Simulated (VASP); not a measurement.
Computed with TPSS meta-GGA, VASP's PBE PAW potentials (set 64) (plane waves; VASP). For the first row: Settings: 520 eV cut-off, 8×8×4 Γ-centred mesh, Gaussian smearing of 0.050 eV, potentials Ga_d N.

| system | energy (eV/atom) |
|---|---|
| GaN (wurtzite) | -11.0124 |
| Ga atom | -8.1120 |
| N atom | -5.3086 |

Atoms are spin-polarised in a large box without symmetry, with the spin fixed by Hund's rule, and may not be in the lowest state of each functional; no zero-point energy is added.

Task: What is the cohesive energy per atom of GaN?

Result: The references average (2×(-8.1120) + 2×(-5.3086))/4 = -6.7103 eV, so the cohesive energy is -6.7103 − (-11.0124) = 4.302 eV/atom. Measured: 4.529 eV/atom (as given by Agostino Zoroddu et al., Physical review. B, Condensed matter (2001), arXiv:cond-mat/0011434).
